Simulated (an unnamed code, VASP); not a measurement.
# TaC: VASP beside the unnamed code

Aim: how closely do two programs agree when they are given the same cell, functional and k mesh? The cell comes out of the VASP series on this material, whose earlier steps may have relaxed, scaled or displaced it; both programs get it as it stands.

Method: plane waves, with VASP 6.6.1 beside it; zone-centre phonons at PBE with D3(BJ), in the unnamed code.

## (1) The structure

The structure is cubic, space group Fm-3m (No. 225). The conventional cell has a = 4.449 Å, b = 4.449 Å, c = 4.449 Å, α = 90.00°, β = 90.00°, γ = 90.00°. Nearest to Ta lie 6 C at 2.22 Å. C has 6 Ta at 2.22 Å nearest. Farther neighbours are not listed.

## (2) VASP: zone-centre phonons, PBE with D3(BJ)

Second derivatives magnify differences that forces hide, and they need a tight electronic threshold.

Lines of VASP's logs that name or quote its potential files are left out.

INCAR

```
SYSTEM = TaC
PREC = Accurate
ENCUT = 520
EDIFF = 1E-08
NELM = 100
ISMEAR = 1
SIGMA = 0.2
LREAL = .FALSE.
ALGO = Normal
GGA = PE
IVDW = 12
NBANDS = 13
LORBIT = 11
LWAVE = .FALSE.
LCHARG = .FALSE.
KPAR = 2
IBRION = 6
NFREE = 2
POTIM = 0.015
ISIF = 2
NSW = 1
```

POSCAR

```
TaC
1.0
    0.0000000000      2.2243448053      2.2243448053
    2.2243448053      0.0000000000      2.2243448053
    2.2243448053      2.2243448053      0.0000000000
Ta C
1 1
Direct
    0.0000000000      0.0000000000      0.0000000000
    0.5000000000      0.5000000000      0.5000000000
```

KPOINTS

```
Automatic mesh
0
Gamma
15 15 15
0 0 0
```

The projector-augmented-wave data sets are Ta_pv and C (PBE family, release 64).

Launch:

```sh
$ mpirun -np 2 vasp_std
```

Numbers of over 12 decimals in the logs are rounded to 6 here.

Log:

```text
[banner, memory and clock lines left out]
running    2 mpi-ranks, on    1 nodes
 distrk:  each k-point on    1 cores,    2 groups
 distr:  one band on    1 cores,    1 groups

 POSCAR found type information on POSCAR TaC
 POSCAR found :  2 types and       2 ions
 LDA part: xc-table for (Slater+PW92), standard interpolation
 POSCAR, INCAR and KPOINTS ok, starting setup
 FFT: planning ... GRIDC
 FFT: planning ... GRID_SOFT
 FFT: planning ... GRID
 WAVECAR not read
 entering main loop
       N       E                     dE             d eps       ncg     rms          rms(c)
DAV:   1     0.825913032222E+02    0.82591E+02   -0.81374E+03  3120   0.114E+03
DAV:   2    -0.228100404031E+02   -0.10540E+03   -0.10108E+03  3911   0.301E+02
DAV:   3    -0.256524510716E+02   -0.28424E+01   -0.28232E+01  3688   0.447E+01
DAV:   4    -0.256718272598E+02   -0.19376E-01   -0.19361E-01  3525   0.402E+00
DAV:   5    -0.256719647067E+02   -0.13745E-03   -0.13744E-03  3674   0.307E-01    0.249E+01
DAV:   6    -0.222407251731E+02    0.34312E+01   -0.92422E+00  3614   0.271E+01    0.919E+00
DAV:   7    -0.222170815526E+02    0.23644E-01   -0.45265E-01  3515   0.516E+00    0.605E+00
DAV:   8    -0.221947872558E+02    0.22294E-01   -0.10479E-01  3705   0.256E+00    0.126E+00
DAV:   9    -0.221887074282E+02    0.60798E-02   -0.15334E-02  3615   0.805E-01    0.123E-01
DAV:  10    -0.221887585609E+02   -0.51133E-04   -0.83593E-04  3790   0.347E-01    0.503E-02
DAV:  11    -0.221887014503E+02    0.57111E-04   -0.93327E-05  3743   0.933E-02    0.112E-02
DAV:  12    -0.221887004487E+02    0.10016E-05   -0.15079E-05  3655   0.332E-02    0.403E-03
DAV:  13    -0.221886997921E+02    0.65665E-06   -0.29882E-07  3851   0.523E-03    0.394E-03
DAV:  14    -0.221886997725E+02    0.19550E-07   -0.12537E-07  3655   0.256E-03    0.449E-04
DAV:  15    -0.221886997866E+02   -0.14032E-07   -0.42466E-09  1770   0.585E-04    0.137E-04
DAV:  16    -0.221886997906E+02   -0.40814E-08   -0.89915E-10  1585   0.242E-04
   1 F= -.23112574E+02 E0= -.23111283E+02  d E =-.387272E-02
[...]
2 F= -.23111105E+02 E0= -.23109809E+02  d E =-.388630E-02
[...]
3 F= -.23111105E+02 E0= -.23109809E+02  d E =-.388630E-02
[...]
4 F= -.23111104E+02 E0= -.23109809E+02  d E =-.388629E-02
 Finite differences progress:
  Degree of freedom:   2/  2
  Displacement:        1/  2
  Total:               3/  4
 bond charge predicted
       N       E                     dE             d eps       ncg     rms          rms(c)
DAV:   1    -0.221888578922E+02   -0.16282E-02   -0.14866E+00  7563   0.808E+00    0.222E-01
DAV:   2    -0.221877170526E+02    0.11408E-02   -0.82623E-03  9058   0.722E-01    0.114E-01
DAV:   3    -0.221872150422E+02    0.50201E-03   -0.13878E-03  8587   0.309E-01    0.242E-02
DAV:   4    -0.221872297498E+02   -0.14708E-04   -0.18988E-04  8753   0.996E-02    0.185E-02
DAV:   5    -0.221872297153E+02    0.34547E-07   -0.33393E-06  9028   0.196E-02    0.461E-03
DAV:   6    -0.221872296787E+02    0.36545E-07   -0.36659E-07  8821   0.635E-03    0.150E-03
DAV:   7    -0.221872296836E+02   -0.48258E-08   -0.75350E-08  8636   0.228E-03
   5 F= -.23111104E+02 E0= -.23109809E+02  d E =-.388627E-02
 Finite differences progress:
  Degree of freedom:   2/  2
  Displacement:        2/  2
  Total:               4/  4
```

From OUTCAR (step 2):

```text
ion  position               nearest neighbor table
   1  0.000  0.000  0.000-   2 2.22   2 2.22   2 2.22   2 2.22   2 2.22   2 2.22
   2  0.500  0.500  0.500-   1 2.22   1 2.22   1 2.22   1 2.22   1 2.22   1 2.22

  LATTYP: Found a face centered cubic cell.
 ALAT       =     4.4486896106

 Subroutine GETGRP returns: Found 48 space group operations
 (whereof 48 operations were pure point group operations)

The static configuration has the point symmetry O_h .

 Found    120 irreducible k-points:

   k-points           NKPTS =    120   k-points in BZ     NKDIM =    120   number of bands    NBANDS=     13

   dimension x,y,z NGX =    24 NGY =   24 NGZ =   24
   dimension x,y,z NGXF=    48 NGYF=   48 NGZF=   48

   ENCUT  =  520.0 eV  38.22 Ry    6.18 a.u.   5.85  5.85  5.85*2*pi/ulx,y,z

   NELECT =      15.0000    total number of electrons

 k-points in reciprocal lattice and weights: Automatic mesh
   0.00000000  0.00000000  0.00000000       0.000
   0.06666667  0.00000000  0.00000000       0.002
   0.13333333  0.00000000  0.00000000       0.002
   0.20000000  0.00000000  0.00000000       0.002
   0.26666667  0.00000000  0.00000000       0.002
   0.33333333  0.00000000  0.00000000       0.002
   0.40000000  0.00000000  0.00000000       0.002
   0.46666667  0.00000000  0.00000000       0.002
   0.06666667  0.06666667  0.00000000       0.002
[...]
-0.33333333  0.46666667  0.20000000       0.007
  -0.26666667  0.46666667  0.20000000       0.007

 Edisp (eV)   -0.92387

 average (electrostatic) potential at core
       1 -35.1978       2 -46.6500

 E-fermi :   8.4163

 k-point     1 :       0.0000    0.0000    0.0000
  band No.  band energies     occupation
    ...
      6       7.0860      2.00000
      7       7.0993      2.00000
      8       7.9379      2.00370
      9       7.9705      2.00713
     10       7.9705      2.00713
     11       9.1016     -0.00001
     12       9.1222     -0.00001
     13      15.0673      0.00000

 k-point     2 :       0.0667    0.0000    0.0000
  band No.  band energies     occupation
    ...
      6       6.7834      2.00000
      7       6.7981      2.00000
      8       7.5858      2.00000
      9       7.5967      2.00000
     10       8.3563      1.48336
     11      10.0294     -0.00000
     12      10.0389     -0.00000
     13      15.3136      0.00000

 k-point     3 :       0.1333    0.0000    0.0000
  band No.  band energies     occupation
    ...
      5       5.3019      2.00000
      6       5.8387      2.00000
      7       5.8458      2.00000
      8       7.8170      2.00019
      9       7.8201      2.00021
     10       8.7940     -0.02253
     11      11.4905     -0.00000
     12      11.4960     -0.00000
     13      15.9431      0.00000

 Edisp (eV)   -0.92387

  Total      -0.00672    -0.01975    -0.01975     0.00000    -0.00000    -0.00000
  in kB      -0.48892    -1.43781    -1.43781     0.00000    -0.00000    -0.00000
  external pressure =       -1.12 kB  Pullay stress =        0.00 kB

  energy-cutoff  :      520.00
  volume of cell :       22.01
      direct lattice vectors                 reciprocal lattice vectors
     0.000000000  2.224344805  2.224344805    -0.224785294  0.224785294  0.224785294
     2.224344805  0.000000000  2.224344805     0.224785294 -0.224785294  0.224785294
     2.224344805  2.224344805  0.000000000     0.224785294  0.224785294 -0.224785294

 POSITION                                       TOTAL-FORCE (eV/Angst)
 -----------------------------------------------------------------------------------
      0.00000      0.00000      0.00000        -0.195750      0.000000      0.000000
      2.20934      2.22434      2.22434         0.195750      0.000000      0.000000
 -----------------------------------------------------------------------------------
    total drift:                               -0.000069     -0.000000     -0.000000

  FREE ENERGIE OF THE ION-ELECTRON SYSTEM (eV)
  ---------------------------------------------------
  free  energy   TOTEN  =       -23.1111043911 eV

  energy  without entropy=      -23.1072181184  energy(sigma->0) =      -23.10980897

 Eigenvectors and eigenvalues of the dynamical matrix
 ----------------------------------------------------

   1 f  =   16.828687 THz   105.737758 2PiTHz  561.344570 cm-1    69.597825 meV
             X         Y         Z           dx          dy          dz
      0.000000  0.000000  0.000000     0.000000    0.249526    0.000000
      2.224345  2.224345  2.224345     0.000000   -0.968368    0.000000

   2 f  =   16.828687 THz   105.737758 2PiTHz  561.344570 cm-1    69.597825 meV
             X         Y         Z           dx          dy          dz
      0.000000  0.000000  0.000000    -0.249526    0.000000    0.000000
      2.224345  2.224345  2.224345     0.968368    0.000000    0.000000

   3 f  =   16.828687 THz   105.737758 2PiTHz  561.344570 cm-1    69.597825 meV
             X         Y         Z           dx          dy          dz
      0.000000  0.000000  0.000000     0.000000    0.000000   -0.249526
      2.224345  2.224345  2.224345     0.000000    0.000000    0.968368

   4 f/i=    0.000578 THz     0.003630 2PiTHz    0.019274 cm-1     0.002390 meV
             X         Y         Z           dx          dy          dz
      0.000000  0.000000  0.000000     0.000000   -0.968368    0.000000
      2.224345  2.224345  2.224345     0.000000   -0.249526    0.000000

   5 f/i=    0.000578 THz     0.003630 2PiTHz    0.019274 cm-1     0.002390 meV
             X         Y         Z           dx          dy          dz
      0.000000  0.000000  0.000000     0.968368    0.000000    0.000000
      2.224345  2.224345  2.224345     0.249526    0.000000    0.000000

   6 f/i=    0.000578 THz     0.003630 2PiTHz    0.019274 cm-1     0.002390 meV
             X         Y         Z           dx          dy          dz
      0.000000  0.000000  0.000000     0.000000    0.000000    0.968368
      2.224345  2.224345  2.224345     0.000000    0.000000    0.249526

 ELASTIC MODULI CONTR FROM IONIC RELAXATION (kBar)
 Direction    XX          YY          ZZ          XY          YZ          ZX
 --------------------------------------------------------------------------------
 XX           0.0000      0.0000      0.0000      0.0000      0.0000      0.0000
 YY           0.0000      0.0000      0.0000      0.0000      0.0000      0.0000
 ZZ           0.0000      0.0000      0.0000      0.0000      0.0000      0.0000
 XY           0.0000      0.0000      0.0000      0.0000      0.0000      0.0000
 YZ           0.0000      0.0000      0.0000      0.0000      0.0000      0.0000
 ZX           0.0000      0.0000      0.0000      0.0000      0.0000      0.0000
 --------------------------------------------------------------------------------

 total charge
# of ion       s       p       d       tot
------------------------------------------
    1        0.303   6.276   2.396   8.975
    2        0.866   1.589   0.000   2.455
--------------------------------------------------
tot          1.170   7.865   2.396  11.431

[... 3 further parts left out ...]
```

Dispersion corrections of this kind ignore metallic screening and tend to overbind metals.

## (3) the unnamed code: zone-centre phonons, PBE with D3(BJ)

The unnamed code runs on its default PAW (the set named soft_2) files.

The same cell, functional, mesh and smearing now go to the unnamed code, which takes its cutoff from its data sets.

input.yaml

```yaml
crystal:
  lattice:
    - [0.0, 2.2243448053, 2.2243448053]
    - [2.2243448053, 0.0, 2.2243448053]
    - [2.2243448053, 2.2243448053, 0.0]
  atoms:
    - { symbol: Ta, position: [0.0, 0.0, 0.0] }
    - { symbol: C, position: [0.5, 0.5, 0.5] }
hamiltonian:
  xc: pbe
  pseudopotentials: { kind: paw }
  dispersion: d3bj
kpoints:
  mp_grid: { grid: [15, 15, 15] }
scf:
  occupations: { method: methfessel_paxton, width: 0.2 }
phonons:
  method: dfpt
  qpoints: [[0, 0, 0]]
```

Launch:

```sh
$ dft run input.yaml --threads 4 --pin off --max-ram 9216MiB --backend cpu --events-out ev --progress --plain --runs-dir out
```

Log:

```text
Engine: dft, aarch64-unknown-linux-gnu
Pseudopotentials: kind: paw
Pseudopotential: Ta, paw, valence charge 13, recommended cutoff 420 eV (normal), Ta.paw
Pseudopotential: C, paw, valence charge 4, recommended cutoff 420 eV (normal), C.paw
Functional definition: PBE
  parameter kappa = 0.804
  parameter beta = 0.066725
  exchange = pbe_x(kappa = kappa, mu = beta*pi^2/3)
  correlation = pbe_c(beta = beta)
Crystal: 2 atoms, lattice volume = 22.011 Å³
Basis set: ecut = 420 eV, 411 PW (Γ), exchange–correlation on 48×48×48 points (8 copies of the dense FFT grid, shifted against one another)
Bands: 13, of which v1, the nominal top of the filled ones, is band 9 counted from 1 (8 counted from 0)
Symmetry: 48 space group operations
k-points: 288 of 3375 (irreducible under 8 space group operations, time reversal used)
Non-local potential: Ta, projectors of the file, l = 0: 3, l = 1: 2, l = 2: 2, l = 3: 1
Non-local potential: C, projectors of the file, l = 0: 2, l = 1: 2, l = 2: 1
PAW form: soft (Blöchl's): semilocal exchange-correlation on the pseudo side does not see the compensation charge
PAW one-centre angular grid: Ta, 590 points (default); XC on 64 Gauss nodes
PAW one-centre angular grid: C, 110 points (default); XC on 64 Gauss nodes
Initial density: superposition of atomic densities (neutral atoms: chi_scale 0, normalization atom), corrected by the library's trained network
Initial wavefunctions: pseudopotential atomic-orbital guess
Functional: x = pbe(κ = 0.804, μ = 0.219515), c = pbe(β = 0.066725)
SCF iter   1: F=—  HF=-10185.298632 eV  |F-HF|=—  |Δ(HF+E_count)|=         —  Δρ=1.77e-3  dr2=4.16e-4  ethr=1.77e-3  ⟨swp⟩=5.1  Hψ=43546  notcnv=0  defer=28
automatic band count: the SCF goes on with 17 bands, as 13 were too few: they end inside the smearing window of the response
preconditioner: auto → none  [metal: Δε(μ)=0.022 eV  Ē_g=14.716 eV  σ=0.200 eV  W_gap=0.09  n_scr=8 (ndim 8)  ℏωp=23.7 eV  f_vac=0.000  D(μ)=1.00/eV (n_scr^D=14)  sad-step TF]
SCF iter   2: F=—  HF=-10185.298403 eV  |F-HF|=—  |Δ(HF+E_count)|=   2.28e-4  S|Δr|=    0.00e0  Δρ=1.26e-3  dr2=2.83e-4  ethr=2.45e-6  ⟨swp⟩=2.2  Hψ=8460  notcnv=0  defer=28
SCF iter   3: F=—  HF=-10185.298448 eV  |F-HF|=—  |Δ(HF+E_count)|=   4.46e-5  S|Δr|=    0.00e0  Δρ=2.93e-4  dr2=7.96e-6  ethr=1.67e-6  ⟨swp⟩=2.1  Hψ=5221  notcnv=0  defer=28
SCF iter   4: F=—  HF=-10185.298447 eV  |F-HF|=—  |Δ(HF+E_count)|=   4.56e-7  S|Δr|=    0.00e0  Δρ=7.56e-5  dr2=4.26e-7  ethr=4.68e-8  ⟨swp⟩=1.9  Hψ=4817  notcnv=0  defer=28
SCF iter   5: F=—  HF=-10185.298448 eV  |F-HF|=—  |Δ(HF+E_count)|=   1.05e-6  S|Δr|=    0.00e0  Δρ=8.04e-6  dr2=7.82e-9  ethr=2.50e-9  ⟨swp⟩=2.2  Hψ=5223  notcnv=0  defer=28
SCF iter   6: F=—  HF=-10185.298448 eV  |F-HF|=—  |Δ(HF+E_count)|=  8.95e-10  S|Δr|=    0.00e0  Δρ=9.66e-7  dr2=1.83e-10  ethr=4.60e-11  ⟨swp⟩=2.4  Hψ=6530  notcnv=0  defer=28
SCF iter   7: F=-10185.298448 eV  HF=-10185.298448 eV  |F-HF|=7.28e-12  |Δ(HF+E_count)|=  3.64e-12  S|Δr|=    0.00e0  Δρ=3.60e-7  dr2=9.59e-12  ethr=1.00e-12  ⟨swp⟩=9.2  Hψ=21706  notcnv=0
SCF 1 converged in 7 iterations: F = -10185.298448 eV  dr2 = 9.59e-12
  greatest PAW one-centre occupation: 0.999 electrons in one spin orbital (limit 2), on the Ta atom at site 0 (counted from 0), in its partial waves of l = 0
DFPT response loops at Γ: preconditioner auto → Kerker (q_TF=auto, 2.613 Å⁻¹) (partly filled bands, converged f_vac=0.000); β = 1.00, the filter's whole step (`scf.mixing.beta` (0.50) is not read by the response loops under this deck's `scf.mixing.preconditioner`; to damp them name `kerker` or `kerker_dos`, under which they read `scf.mixing.beta`, and type it under 1.00, their step now; both keys bind the ground state too); Broyden in place of MSR1
SCF converged after 7 iterations
Stability not checked: this state was not tested for a lower state beside it, because cold or Methfessel-Paxton smearing, or corrected tetrahedra, fill the levels in a way that the test cannot read (fill_not_monotonic; see scf.lower_state_search)
Free energy (F): -10185.298448 eV
Harris-Foulkes:  -10185.298448 eV  (|F-HF|=7.28e-12)
Internal energy: -10185.294598 eV  (E = F + TS)
E sigma→0 (E₀):  -10185.297486 eV
Entropy (-TS):   -0.003850 eV (-1.925 meV/atom)
Fermi energy:    20.092913 eV
--- Per-component energies (eV) ---
  E_band       = -62.670181
  E_kinetic    = 457.587390
  E_local      = -549.878735  (includes V_loc(G=0)·N_el)
  E_nonlocal   = 41.095410
  E_hartree    = 187.323687
  E_xc         = -268.328963
  E_vxc        = -266.044981  (∫ρ·V_xc dr)
  E_paw        = -8496.012743  (= ΣΔE_a)
  E_vpaw       = -120.076813  (= ΣTr[D̂ρ^β])
  E_aug_tail   = 0.000144  (compensation charges beyond the density's cutoff)
  E_ewald      = -1556.156628
  E_disp       = -0.924159  (pairwise vdW)
  E_smearing   = -0.003850  (= −TS)
  E_closure    = -0.000000  (closes the sum)
  Σ components = -10185.298448   (vs F -10185.298448, Δ=0.00e0)
--- Band table (eV; the first three rows and the last of 288) ---
  k-point 0: bands = [... 5 lower, 18.7810, 18.7810, 18.7810, 19.6216, 19.6216, 19.6216, 20.7889, 20.7889, ... 4 higher]
  k-point 1: bands = [... 5 lower, 18.1096, 18.4707, 18.4707, 19.2662, 19.2662, 20.0247, 21.7042, 21.7042, ... 4 higher]
  k-point 2: bands = [... 5 lower, 16.9873, 17.5190, 17.5190, 19.5000, 19.5000, 20.4640, 23.1575, 23.1575, ... 4 higher]
  k-point 287: bands = [... 5 lower, 14.5613, 15.1167, 15.2969, 21.3664, 22.0357, 24.2643, 25.2976, 26.6024, ... 4 higher]
--- Phonons (Γ-DFPT): 2 representative perturbations + reference, on 288 of 3375 k-points (Σ response iterations 6) ---
  k mesh reduced under 8 symmetry operations, with k and −k counted as one. Each operation leaves every solved perturbation unchanged. A smaller set is not used because it would not reduce the number of displacements times k-points to solve
  ASR residual: 2.182e-4 → 0.000e0 eV/Å²; symmetrization residual: 7.609e-8 eV/Å²
  pairwise dispersion correction: d3bj (s6 = 1.0, s8 = 0.7875, a1 = 0.4289, a2_bohr = 4.4407), with the weights of each atom's references fixed at the reference crystal's, and the forces and stress that the weights' published response gives there kept as a pressure on the atom's counted neighbours (hamiltonian.dispersion)
  ASR residual per site (eV/Å²): 2.18e-4 1.07e-4
  Γ frequencies (cm⁻¹): 0.00 0.00 0.00 561.25 561.25 561.25
  non-analytic LO–TO correction: not included (Born effective charges unavailable; polar crystals: no LO–TO splitting at Γ)
--- Phonons (arbitrary-q DFPT): 1 explicit q-point ---
  q = [0, 0, 0] (of the zone-centre solve; hermiticity 1.17e-8, symmetrization 2.46e-14): -0.00 0.00 0.00 561.25 561.25 561.25
  sum rule: each row above includes the acoustic sum rule's correction from the zone centre's row sums; it moved no ω² by more than (1.55 cm⁻¹)²
```

Wall time 8.2 s (4 threads of Arm Neoverse V1, shared host); peak memory 0.54 GiB.

## (4) Differences

Known differences besides the PAW data sets themselves: the data sets hold 17 valence electrons in the unnamed code (default PAW (the set named soft_2) files) and 15 in VASP; the cutoff is 420 eV in the unnamed code and 520 eV in VASP; VASP leaves aspherical gradient terms in its spheres out (LASPH is not set), the unnamed code keeps them; the unnamed code takes the dispersion share of the force constants at frozen C6 weights, VASP differentiates the full forces; VASP uses finite displacements, the unnamed code perturbation theory. Total energies have different zeros and are not compared.

Both answers:

| quantity | unnamed code | VASP | difference |
| --- | --- | --- | --- |
| mode 4 to 6 (cm⁻¹) | 561.2 | 561.3 | -0.02 % |

## (5) Results

* difference in mode 4 to 6 (zone-centre phonons, PBE with D3(BJ)): -0.017 %

**Reading.** The difference in mode 4 to 6 is -0.017 % (zone-centre phonons, PBE with D3(BJ)), within the 3 % picked in this series as the mark of a large difference. Differences of this kind measure data sets and numerical settings, not the functional's error against experiment.

[Lines on the potential files, build, host, timing and source positions are cut from VASP's logs without a mark.]

[Logs are printed without paths, hosts, clocks, repeated set-up lines and the standing remarks that a program may print on its own settings, such as how far it seeks lower states.]

[Hosts, paths, dates, database ids (printed as entryN), source tags and the programs' standing remarks are cut or masked in the printed files.]
